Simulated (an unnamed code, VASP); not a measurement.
# Cross-check of GaH3O3 (R-3) between VASP and the unnamed code, part 3 of 3

Aim: how closely do two programs agree when they are given the same cell, functional and k mesh? Of the first pair: The structure shown is the start of the unnamed-code relaxation below; VASP solves that cell, so the two are compared at the walk's first step.

VASP 6.6.1 and the unnamed code.

So far. Step 3 (VASP: single point, PBEsol, start cell, pair 1): The run ends at a pressure of 1.89 GPa, with forces up to 0.67 eV/Å.

### 6. VASP: single point, PBEsol, relaxed cell, pair 2

Level of this step: PBEsol; plane waves and PAW (Ga_d, H, O) (VASP).

The same cell, functional, mesh and smearing now go to VASP, with its own data sets.

The input, INCAR:

```
SYSTEM = GaH3O3
PREC = Accurate
ENCUT = 600
EDIFF = 1E-06
NELM = 120
ISMEAR = -1
SIGMA = 0.01
LREAL = .FALSE.
ALGO = Normal
GGA = PS
NBANDS = 88
LORBIT = 11
LWAVE = .FALSE.
LCHARG = .FALSE.
ISIF = 2
LASPH = .TRUE.
GGA_COMPAT = .FALSE.
EFERMI = MIDGAP
KPAR = 4
```

The input, POSCAR:

```
GaH3O3
1.0
    5.2598373646      3.0367685183      2.1225326095
   -5.2598373646      3.0367685183      2.1225326095
    0.0000000000     -6.0735370366      2.1225326095
Ga H O
4 12 12
Direct
    0.5000000000      0.0000000000      0.0000000000
    0.5000000000      0.5000000000      0.5000000000
    0.0000000000      0.5000000000      0.0000000000
    0.0000000000      0.0000000000      0.5000000000
    0.1820481860      0.7253790666      0.5446374108
    0.9623363001      0.6580731391      0.6966615216
    0.0376636999      0.3419268609      0.3033384784
    0.8179518140      0.2746209334      0.4553625892
    0.2746209334      0.4553625892      0.8179518140
    0.3419268609      0.3033384784      0.0376636999
    0.6580731391      0.6966615216      0.9623363001
    0.7253790666      0.5446374108      0.1820481860
    0.6966615216      0.9623363001      0.6580731391
    0.5446374108      0.1820481860      0.7253790666
    0.4553625892      0.8179518140      0.2746209334
    0.3033384784      0.0376636999      0.3419268609
    0.1772290520      0.8549396411      0.6827982179
    0.8257756841      0.5121943512      0.6883432646
    0.1742243159      0.4878056488      0.3116567354
    0.8227709480      0.1450603589      0.3172017821
    0.1450603589      0.3172017821      0.8227709480
    0.4878056488      0.3116567354      0.1742243159
    0.5121943512      0.6883432646      0.8257756841
    0.8549396411      0.6827982179      0.1772290520
    0.6883432646      0.8257756841      0.5121943512
    0.6827982179      0.1772290520      0.8549396411
    0.3172017821      0.8227709480      0.1450603589
    0.3116567354      0.1742243159      0.4878056488
```

The input, KPOINTS:

```
Automatic mesh
0
Gamma
5 5 5
0 0 0
```

Potentials, in the order of the species: Ga_d, H and O (PBE family, release 64).

Command:

```bash
$ mpirun -np 4 vasp_std
```

The log of the run:

```text
[banner, memory and clock lines left out]
running    4 mpi-ranks, on    1 nodes
[...]
[... a notice as in an earlier step ...]

 [... a notice as in an earlier step ...]

 LDA part: xc-table for (Slater+PW92), standard interpolation
 POSCAR, INCAR and KPOINTS ok, starting setup
[...]
entering main loop
       N       E                     dE             d eps       ncg     rms          rms(c)
DAV:   1     0.215123781664E+04    0.21512E+04   -0.64969E+04  5048   0.258E+03
DAV:   2     0.388682538777E+03   -0.17626E+04   -0.15947E+04  4168   0.825E+02
DAV:   3    -0.120270436894E+03   -0.50895E+03   -0.48994E+03  4736   0.282E+02
DAV:   4    -0.166521902923E+03   -0.46251E+02   -0.45647E+02  5072   0.929E+01
[...]
DAV:  14    -0.154799831304E+03   -0.17864E-04   -0.44279E-05  4720   0.308E-02    0.613E-03
DAV:  15    -0.154799834175E+03   -0.28704E-05   -0.63563E-06  4800   0.144E-02    0.642E-03
DAV:  16    -0.154799834158E+03    0.17020E-07   -0.28300E-06  3880   0.147E-02
   1 F= -.15479983E+03 E0= -.15479983E+03  d E =0.000000E+00
```

Parts of OUTCAR (step 6):

```text
  Total        0.1290897      0.1290897      0.1574414     -0.0000002      0.0000000      0.0000000
  in kB        1.0167459      1.0167459      1.2400518     -0.0000013      0.0000000      0.0000000
  external PRESSURE =       1.0911812 kB  Pullay stress =       0.0000000 kB

 POSITION                                       TOTAL-FORCE (eV/Angst)
 -----------------------------------------------------------------------------------
      2.62992      1.51838      1.06127         0.000000      0.000000     -0.000000
      0.00000      0.00000      3.18380         0.000000      0.000000     -0.000000
     -2.62992      1.51838      1.06127         0.000000      0.000000     -0.000000
      0.00000     -3.03677      1.06127         0.000000      0.000000     -0.000000
     -2.85783     -0.55223      3.08205         0.077666      0.049014     -0.061426
      1.60037      0.68961      4.91806        -0.003869      0.084923      0.064100
     -1.60037     -0.68961      1.44954         0.003869     -0.084923     -0.064100
      2.85783      0.55223      3.28554        -0.077666     -0.049014      0.061426
     -0.95067     -2.75107      3.28554        -0.003614      0.091768      0.061426
      0.20297      1.73077      1.44954        -0.075480      0.039111     -0.064100
     -0.20297     -1.73077      4.91806         0.075480     -0.039111      0.064100
      0.95067      2.75107      3.08205         0.003614     -0.091768     -0.061426
     -1.39741      1.04116      4.91806        -0.071611     -0.045812      0.064100
      1.90716     -2.19884      3.08205        -0.081281      0.042754     -0.061426
[...]
-----------------------------------------------------------------------------------
    total drift:                                0.000000      0.000000     -0.000000

  FREE ENERGIE OF THE ION-ELECTRON SYSTEM (eV)
  ---------------------------------------------------
  free  energy   TOTEN  =      -154.7998341579 eV

  energy  without entropy=     -154.7998341579  energy(sigma->0) =     -154.79983416

[... 1 part as in an earlier step ...]

[... 2 further parts left out ...]
[key lines of the parts left out:]
E-fermi :   3.3738
```

The run ends at a pressure of 0.11 GPa, with forces up to 0.11 eV/Å.

### 7. Comparison

What differs besides the data sets and the points named for the pairs above, as far as they apply: the cutoff is 420 eV in the unnamed code and 600 eV in VASP; the unnamed code's pressure holds a Pulay correction, VASP's none. Total energies have different zeros and are not compared.

Both answers:

| quantity | unnamed code | VASP | difference |
| --- | --- | --- | --- |
| pressure (GPa) | 0.00 | 0.11 | -0.11 |
| gap on the k mesh (eV) | 4.125 | 4.135 | -0.010 |

Forces on 7 of the 28 atoms, those with the largest forces and the largest differences (eV/Å; atoms numbered as in POSCAR):

| atom | unnamed code x, y, z | VASP x, y, z |
| --- | --- | --- |
| H5 | 0.000, 0.000, 0.000 | 0.078, 0.049, -0.061 |
| H8 | 0.000, 0.000, 0.000 | -0.078, -0.049, 0.061 |
| H9 | 0.000, 0.000, 0.000 | -0.004, 0.092, 0.061 |
| H10 | 0.000, 0.000, 0.000 | -0.075, 0.039, -0.064 |
| H12 | 0.000, 0.000, 0.000 | 0.004, -0.092, -0.061 |
| H14 | 0.000, 0.000, 0.000 | -0.081, 0.043, -0.061 |
| H15 | 0.000, 0.000, 0.000 | 0.081, -0.043, 0.061 |

The forces differ by 49 meV/Å r.m.s., where the r.m.s. force is 0.000 eV/Å in the unnamed code and 0.049 eV/Å in VASP: the atoms lie near their places of rest in the unnamed code, so a percentage would say little (all taken over all components). A gap on the mesh is an upper bound, since the band edges may lie between its points.

### 8. What came out

| Property | Result |
| --- | --- |
| r.m.s. force difference (single point, PBEsol, start cell, pair 1) | 17 % of the r.m.s. force |
| r.m.s. force difference (single point, PBEsol, relaxed cell, pair 2) | 49 meV/Å |

**Reading.** The r.m.s. force difference is 17 % of the r.m.s. force (single point, PBEsol, start cell, pair 1), beyond the 3 % picked in this series as the mark of a large difference. What causes the difference of the single point, PBEsol, start cell, pair 1 pair stays open here. What causes the difference of the single point, PBEsol, relaxed cell, pair 2 pair stays open here. How closely two codes agree says nothing of how well the functional describes the real material.

[Lines on the potential files, build, host, timing and source positions are cut from VASP's logs without a mark.]

[Logs are printed without paths, hosts, clocks, repeated set-up lines and the standing remarks that a program may print on its own settings, such as how far it seeks lower states.]

[Hosts, paths, dates, database ids (printed as entryN), source tags and the programs' standing remarks are cut or masked in the printed files.]

[VASP runs that did not converge can be left out without a line of their own.]
